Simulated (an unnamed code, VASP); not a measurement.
# Cross-check of HfO2 between VASP and the unnamed code

Aim: how closely do two programs agree when they are given the same cell, functional and k mesh? The structure shown is the end of the unnamed-code relaxation below.

Method: plane waves, with VASP 6.6.1 beside it; PBEsol, in the unnamed code.

**1. Starting point**

Symmetry: P2_1/c, No. 14, monoclinic system. The conventional cell has a = 4.969 Å, b = 5.171 Å, c = 5.080 Å, α = 90.00°, β = 98.18°, γ = 90.00°. Nearest to Hf lie 7 O at 2.01 to 2.18 Å. O has 4 Hf at 2.10 to 2.18 Å nearest. Nearest to O lie 3 Hf at 2.01 to 2.15 Å. Farther neighbours and most contacts between anions are not listed.

Coordinates:

```cif
data_structure
_symmetry_space_group_name_H-M 'P2_1/c'
_symmetry_Int_Tables_number 14
_cell_length_a 4.9694
_cell_length_b 5.1710
_cell_length_c 5.0802
_cell_angle_alpha 90.000
_cell_angle_beta 98.184
_cell_angle_gamma 90.000
_cell_volume 129.21
loop_
_atom_site_label
_atom_site_type_symbol
_atom_site_symmetry_multiplicity
_atom_site_Wyckoff_symbol
_atom_site_fract_x
_atom_site_fract_y
_atom_site_fract_z
_atom_site_occupancy
Hf1 Hf 4 e 0.27748 0.04040 0.21047 1
O1 O 4 e 0.44255 0.76158 0.48737 1
O2 O 4 e 0.08882 0.36907 0.31288 1
```

**2. The unnamed code: relaxation, PBEsol**

The unnamed code runs on its PAW soft_1 files.

This run makes the geometry at which the two programs are then compared.

File input.yaml:

```yaml
crystal:
  lattice:
    - [5.0965845916, 0.0, -0.0127198884]
    - [0.0, 5.177416024, 0.0]
    - [-0.8680282785, 0.0, 5.1991063682]
  atoms:
    - { symbol: Hf, position: [0.2771526256, 0.0429660143, 0.208155275] }
    - { symbol: Hf, position: [0.7228473744, 0.5429660143, 0.291844725] }
    - { symbol: Hf, position: [0.7228473744, 0.9570339857, 0.791844725] }
    - { symbol: Hf, position: [0.2771526256, 0.4570339857, 0.708155275] }
    - { symbol: O, position: [0.4471511677, 0.7581874864, 0.4800201348] }
    - { symbol: O, position: [0.5528488323, 0.2581874864, 0.0199798652] }
    - { symbol: O, position: [0.5528488323, 0.2418125136, 0.5199798652] }
    - { symbol: O, position: [0.4471511677, 0.7418125136, 0.9800201348] }
    - { symbol: O, position: [0.0711833914, 0.3372533674, 0.340940524] }
    - { symbol: O, position: [0.9288166086, 0.8372533674, 0.159059476] }
    - { symbol: O, position: [0.9288166086, 0.6627466326, 0.659059476] }
    - { symbol: O, position: [0.0711833914, 0.1627466326, 0.840940524] }
kpoints:
  mp_grid: { grid: [6, 6, 6] }
scf:
  occupations: { method: fermi_dirac, width: 0.02 }
hamiltonian:
  xc: pbesol
  pseudopotentials: { kind: paw, paw: { folder: soft_1 }, xc_functional: pbe }
basis:
  ecutwfc: 600
output:
  forces: true
  stress: true
  write_density: true
  write_potential: true
  elf: true
  volumetric_format: npy
relax:
  f_tol: 0.005
  max_steps: 70
  cell: { stress_tol: 0.02, p_target: 10 }
```

The run is started by

```
dft run input.yaml --threads 4 --pin off --max-ram 10240MiB --backend cpu --events-out ev --progress --plain --runs-dir out
```

Numbers of over 12 decimals in the logs are rounded to 6 here.

The program printed:

```text
Engine: dft, aarch64-unknown-linux-gnu
Pseudopotentials: kind: paw
Pseudopotential: Hf, paw, valence charge 26, recommended cutoff 420 eV (normal), soft_1/Hf.paw
Pseudopotential: O, paw, valence charge 6, recommended cutoff 420 eV (normal), soft_1/O.paw
Functional definition: PBEsol
  exchange = pbesol_x
  correlation = pbesol_c
Crystal: 12 atoms, lattice volume = 137.132 Å³
Basis set: ecut = 600 eV, 4587 PW (Γ), exchange–correlation on 90×90×90 points (8 copies of the dense FFT grid, shifted against one another)
Bands: 92, of which v1, the nominal top of the filled ones, is band 76 counted from 1 (75 counted from 0)
Symmetry: 4 space group operations
Space group: P21/c (ITA 14), of the structure as read, at distance tolerance 5.2e-5 Å
k-points: 80 of 216
Non-local potential: Hf, projectors of the file, l = 0: 3, l = 1: 2, l = 2: 2, l = 3: 3
Non-local potential: O, projectors of the file, l = 0: 2, l = 1: 2, l = 2: 1
PAW form: soft (Blöchl's): semilocal exchange-correlation on the pseudo side does not see the compensation charge
PAW frozen core: Hf, regenerated for the run's functional, and the local potential with it (the file was generated under x = pbe(κ = 0.804, μ = 0.219515), c = pbe(β = 0.066725))
PAW frozen core: O, regenerated for the run's functional, and the local potential with it (the file was generated under x = pbe(κ = 0.804, μ = 0.219515), c = pbe(β = 0.066725))
PAW one-centre angular grid: Hf, 590 points (default); XC on 64 Gauss nodes
PAW one-centre angular grid: O, 110 points (default); XC on 64 Gauss nodes
Initial density: superposition of atomic densities (chi_scale 0.1, normalization cell, long waves kept (reshape's long-wave potential 0.02 eV rms))
Initial wavefunctions: pseudopotential atomic-orbital guess
Functional: x = pbesol(κ = 0.804, μ = 0.123457), c = pbesol(β = 0.046)
SCF iter   1: F=—  HF=-66907.315721 eV  |F-HF|=—  |Δ(HF+E_count)|=         —  Δρ=9.34e-2  dr2=9.75e0  ethr=3.10e-3  ⟨swp⟩=6.0  Hψ=22657  notcnv=0  defer=309
preconditioner: auto → Resta (q_TF=auto, 2.776 Å⁻¹)  ε∞=4.9  [insulator: Δε(μ)=2.963 eV  Ē_g=19.208 eV  σ=0.020 eV  W_gap=1.00  n_scr=48 (ndim 8)  ℏωp=38.1 eV  f_vac=0.007  D(μ)=0.00/eV (n_scr^D=0)  ε∞_Penn≈4.9]
SCF iter   2: F=—  HF=-66905.081679 eV  |F-HF|=—  |Δ(HF+E_count)|=    2.23e0  Δρ=4.19e-2  dr2=2.25e0  ethr=3.10e-3  ⟨swp⟩=3.0  Hψ=15041  notcnv=0  defer=807
SCF iter   3: F=—  HF=-66904.448561 eV  |F-HF|=—  |Δ(HF+E_count)|=   6.33e-1  Δρ=2.23e-2  dr2=6.87e-1  ethr=1.48e-3  ⟨swp⟩=2.0  Hψ=11467  notcnv=0  defer=807
SCF iter   4: F=—  HF=-66904.281574 eV  |F-HF|=—  |Δ(HF+E_count)|=   1.67e-1  Δρ=8.60e-3  dr2=6.96e-2  ethr=4.52e-4  ⟨swp⟩=3.0  Hψ=13536  notcnv=0  defer=807
SCF iter   5: F=—  HF=-66904.310224 eV  |F-HF|=—  |Δ(HF+E_count)|=   2.87e-2  Δρ=3.46e-3  dr2=2.17e-2  ethr=4.58e-5  ⟨swp⟩=2.0  Hψ=12012  notcnv=0  defer=811
SCF iter   6: F=—  HF=-66904.300879 eV  |F-HF|=—  |Δ(HF+E_count)|=   9.35e-3  Δρ=9.18e-4  dr2=1.14e-3  ethr=1.43e-5  ⟨swp⟩=2.0  Hψ=13124  notcnv=0  defer=811
SCF iter   7: F=—  HF=-66904.302448 eV  |F-HF|=—  |Δ(HF+E_count)|=   1.57e-3  Δρ=5.57e-4  dr2=3.50e-4  ethr=7.51e-7  ⟨swp⟩=2.0  Hψ=12962  notcnv=0  defer=811
SCF iter   8: F=—  HF=-66904.302489 eV  |F-HF|=—  |Δ(HF+E_count)|=   4.14e-5  Δρ=1.43e-4  dr2=2.58e-5  ethr=2.30e-7  ⟨swp⟩=2.0  Hψ=11349  notcnv=0  defer=811
SCF iter   9: F=—  HF=-66904.302397 eV  |F-HF|=—  |Δ(HF+E_count)|=   9.21e-5  Δρ=9.07e-5  dr2=8.33e-6  ethr=1.70e-8  ⟨swp⟩=2.0  Hψ=11948  notcnv=0  defer=811
SCF iter  10: F=—  HF=-66904.302396 eV  |F-HF|=—  |Δ(HF+E_count)|=   7.52e-7  Δρ=1.44e-5  dr2=2.61e-7  ethr=5.48e-9  ⟨swp⟩=2.0  Hψ=11300  notcnv=0  defer=811
SCF iter  11: F=-66904.302397 eV  HF=-66904.302397 eV  |F-HF|=1.11e-8  |Δ(HF+E_count)|=   1.69e-7  Δρ=3.99e-6  dr2=2.23e-8  ethr=6.58e-11  ⟨swp⟩=8.2  Hψ=46921  notcnv=0
SCF 1 converged in 11 iterations: F = -66904.302397 eV  dr2 = 2.23e-8
  greatest PAW one-centre occupation: 0.999 electrons in one spin orbital (limit 2), on the Hf atom at site 3 (counted from 0), in its partial waves of l = 0
relax step   1: F+E_penalty+E_count = -66904.30239654 eV  Δ(F+E_penalty+E_count) = +0.000e0 eV  max|allowed force component| = 1.886e-3 eV/Å  Δτ_max = 0.0000 Å  P = +0.001 GPa  Ω = 137.132 Å³  (11 SCF iters, dr2 threshold 1.00e-7 eV, accepted)
Crystal: 12 atoms, lattice volume = 130.129 Å³
Basis set: ecut = 600 eV, 4355 PW (Γ), exchange–correlation on 90×90×90 points (8 copies of the dense FFT grid, shifted against one another)
Initial density: handed on by an earlier stage of this run
Initial wavefunctions: those handed on with the density
iter 1 solved again at ethr=4.84e-5 eV; its pass at ethr=3.10e-3 eV (dr2=7.36e-2 eV) is discarded
SCF iter   1: F=—  HF=-66904.050100 eV  |F-HF|=—  |Δ(HF+E_count)|=         —  Δρ=7.92e-3  dr2=7.38e-2  ethr=4.84e-5  ⟨swp⟩=4.7  Hψ=31759  notcnv=0  defer=2
[...]
iter 1 solved again at ethr=7.19e-8 eV; its pass at ethr=3.10e-3 eV (dr2=1.09e-4 eV) is discarded
SCF iter   1: F=—  HF=-66904.054880 eV  |F-HF|=—  |Δ(HF+E_count)|=         —  Δρ=1.57e-6  dr2=1.52e-9  ethr=7.19e-8  ⟨swp⟩=4.0  Hψ=45697  notcnv=0
eigensolver tolerance schedule: the retry pair's looser diagonalisation over-reported the residual by 71846.47 of it (diagonalisation noise at an unbounded share of the residual, at the tolerance the schedule requests for it); recorded, not acted on — ethr = c·dr2/N_el stays at c = 1.0e-1
SCF iter   2: F=—  HF=-66904.054711 eV  |F-HF|=—  |Δ(HF+E_count)|=   1.69e-4  Δρ=8.67e-7  dr2=4.86e-10  ethr=1.00e-12  ⟨swp⟩=3.7  Hψ=19827  notcnv=0
SCF iter   3: F=—  HF=-66904.054711 eV  |F-HF|=—  |Δ(HF+E_count)|=    0.00e0  Δρ=5.33e-7  dr2=2.33e-10  ethr=1.00e-12  ⟨swp⟩=1.0  Hψ=7360  notcnv=0
SCF iter   4: F=—  HF=-66904.054711 eV  |F-HF|=—  |Δ(HF+E_count)|=  5.82e-11  Δρ=2.61e-7  dr2=3.96e-11  ethr=1.00e-12  ⟨swp⟩=1.0  Hψ=7360  notcnv=0
SCF iter   5: F=-66904.054711 eV  HF=-66904.054711 eV  |F-HF|=0.00e0  |Δ(HF+E_count)|=  2.91e-11  Δρ=1.43e-7  dr2=9.43e-12  ethr=1.00e-12  ⟨swp⟩=5.5  Hψ=32072  notcnv=0
SCF 11 converged in 5 iterations: F = -66904.054711 eV  dr2 = 9.43e-12
relax step  11: F+E_penalty+E_count = -66904.05471112 eV  Δ(F+E_penalty+E_count) = +7.406e-7 eV  max|allowed force component| = 2.203e-4 eV/Å  Δτ_max = 0.0000 Å  P = +9.999 GPa  Ω = 129.215 Å³  stress off target by 1.82e-3 GPa  SCF on the basis re-selected at this cell (its energy is not comparable with the rows above)  (5 SCF iters)
basis re-selected at this cell: Δ(F+E_penalty+E_count) = +7.406e-7 eV, ΔP = -0.000 GPa vs the last step (what re-selecting the basis moved, of the pressure what is left beyond the Pulay correction that the steps carried, after the strain that the cell walked since its last selection, with what the two solves' SCF thresholds leave and, on support functions, any second-order correction that the steps lacked; it is no m [...]
SCF converged after 5 iterations
Free energy (F): -66904.054711 eV
Harris-Foulkes:  -66904.054711 eV  (|F-HF|=0.00e0)
Internal energy: -66904.054711 eV  (E = F + TS)
E sigma→0 (E₀):  -66904.054711 eV
Fermi energy:    16.137923 eV
--- Per-component energies (eV) ---
  E_band       = 18.547076
  E_kinetic    = 2984.561030
  E_local      = -28557.137090  (includes V_loc(G=0)·N_el)
  E_nonlocal   = 710.702594
  E_hartree    = 13627.586033
  E_xc         = -1627.557250
  E_vxc        = -1749.403607  (∫ρ·V_xc dr)
  E_paw        = -31579.224713  (= ΣΔE_a)
  E_vpaw       = -625.349853  (= ΣTr[D̂ρ^β])
  E_aug_tail   = 0.001667  (compensation charges beyond the density's cutoff)
  E_ewald      = -22468.273510
  E_core_change = 5.286528  (= ΣΔE_core)
  E_smearing   = -0.000000  (= −TS)
  E_closure    = 0.000000  (closes the sum)
  Σ components = -66904.054711   (vs F -66904.054711, Δ=0.00e0)
--- Forces (eV/Å), atoms counted from 1 ---
  atom   1  Hf    -0.00011584     0.00003176    -0.00022026
  atom   2  Hf     0.00011584     0.00003176     0.00022026
  atom   3  Hf     0.00011584    -0.00003176     0.00022026
  atom   4  Hf    -0.00011584    -0.00003176    -0.00022026
  atom   5  O     -0.00001474     0.00003979     0.00006306
  atom   6  O      0.00001474     0.00003979    -0.00006306
  atom   7  O      0.00001474    -0.00003979    -0.00006306
  atom   8  O     -0.00001474    -0.00003979     0.00006306
  atom   9  O     -0.00002123    -0.00004632    -0.00008498
  atom  10  O      0.00002123    -0.00004632     0.00008498
  atom  11  O      0.00002123     0.00004632     0.00008498
  atom  12  O     -0.00002123     0.00004632    -0.00008498
  max |Σ_I F_I| component: 0.00e0 eV/Å
--- Stress (GPa, compression-positive) ---
        9.999250       0.000000       0.000955
        0.000000       9.998224       0.000000
        0.000955       0.000000       9.999027
  P = ⅓ Tr σ = 9.9988 GPa (99.988 kbar)
--- Band table (eV; the first three rows and the last of 80) ---
  k-point 0: bands = [... 72 lower, 13.3447, 13.7692, 13.8371, 13.9156, 18.4537, 19.5284, 19.6655, 19.7325, ... 12 higher]
  k-point 1: bands = [... 72 lower, 13.0754, 13.7115, 13.8180, 13.8469, 18.5997, 19.3460, 19.4846, 19.8335, ... 12 higher]
  k-point 2: bands = [... 72 lower, 13.1943, 13.6244, 13.6653, 13.7819, 18.8106, 19.0714, 19.4590, 19.6218, ... 12 higher]
  k-point 79: bands = [... 72 lower, 13.0057, 13.0057, 13.3836, 13.3836, 19.1925, 19.1925, 19.5012, 19.5012, ... 12 higher]
--- Relaxed structure (9 steps of the walk, 9 accepted, 2 SCFs on fresh bases) ---
  F+E_penalty+E_count = -66904.05471112 eV   max|allowed force component| = 2.203e-4 eV/Å   (the final SCF, on the basis selected at the relaxed cell)
  cell:  # Å, volume = 129.2148 Å³
    - [4.969123, 1.491641790622093e-17, 0.054458]
    - [1.5060536147744137e-17, 5.170997, -3.7044713106223714e-17]
    - [-0.778237, -3.9724907971645544e-17, 5.020201]
  atoms:
    - { symbol: Hf, position: [0.277484, 0.040403, 0.210468] }
    - { symbol: Hf, position: [0.722516, 0.540403, 0.289532] }
    - { symbol: Hf, position: [0.722516, 0.959597, 0.789532] }
    - { symbol: Hf, position: [0.277484, 0.459597, 0.710468] }
    - { symbol: O, position: [0.442549, 0.761580, 0.487371] }
    - { symbol: O, position: [0.557451, 0.261580, 0.012629] }
    - { symbol: O, position: [0.557451, 0.238420, 0.512629] }
    - { symbol: O, position: [0.442549, 0.738420, 0.987371] }
    - { symbol: O, position: [0.088818, 0.369068, 0.312882] }
    - { symbol: O, position: [0.911182, 0.869068, 0.187118] }
    - { symbol: O, position: [0.911182, 0.630932, 0.687118] }
    - { symbol: O, position: [0.088818, 0.130932, 0.812882] }
```

Together with a second run for the bands (not shown), it took 6.3 min on 4 threads of Arm Neoverse V1, shared host.

Reading the cycles: dr2 is the Hartree energy of the density residual (eV), the measure of convergence; HF is the Harris–Foulkes estimate of the energy, which meets the free energy F at convergence.

(Part 1 of 2 ends here.)

[Lines on the potential files, build, host, timing and source positions are cut from VASP's logs without a mark.]

[Logs are printed without paths, hosts, clocks, repeated set-up lines and the standing remarks that a program may print on its own settings, such as how far it seeks lower states.]

[Hosts, paths, dates, database ids (printed as entryN), source tags and the programs' standing remarks are cut or masked in the printed files.]

[VASP runs that did not converge can be left out without a line of their own.]
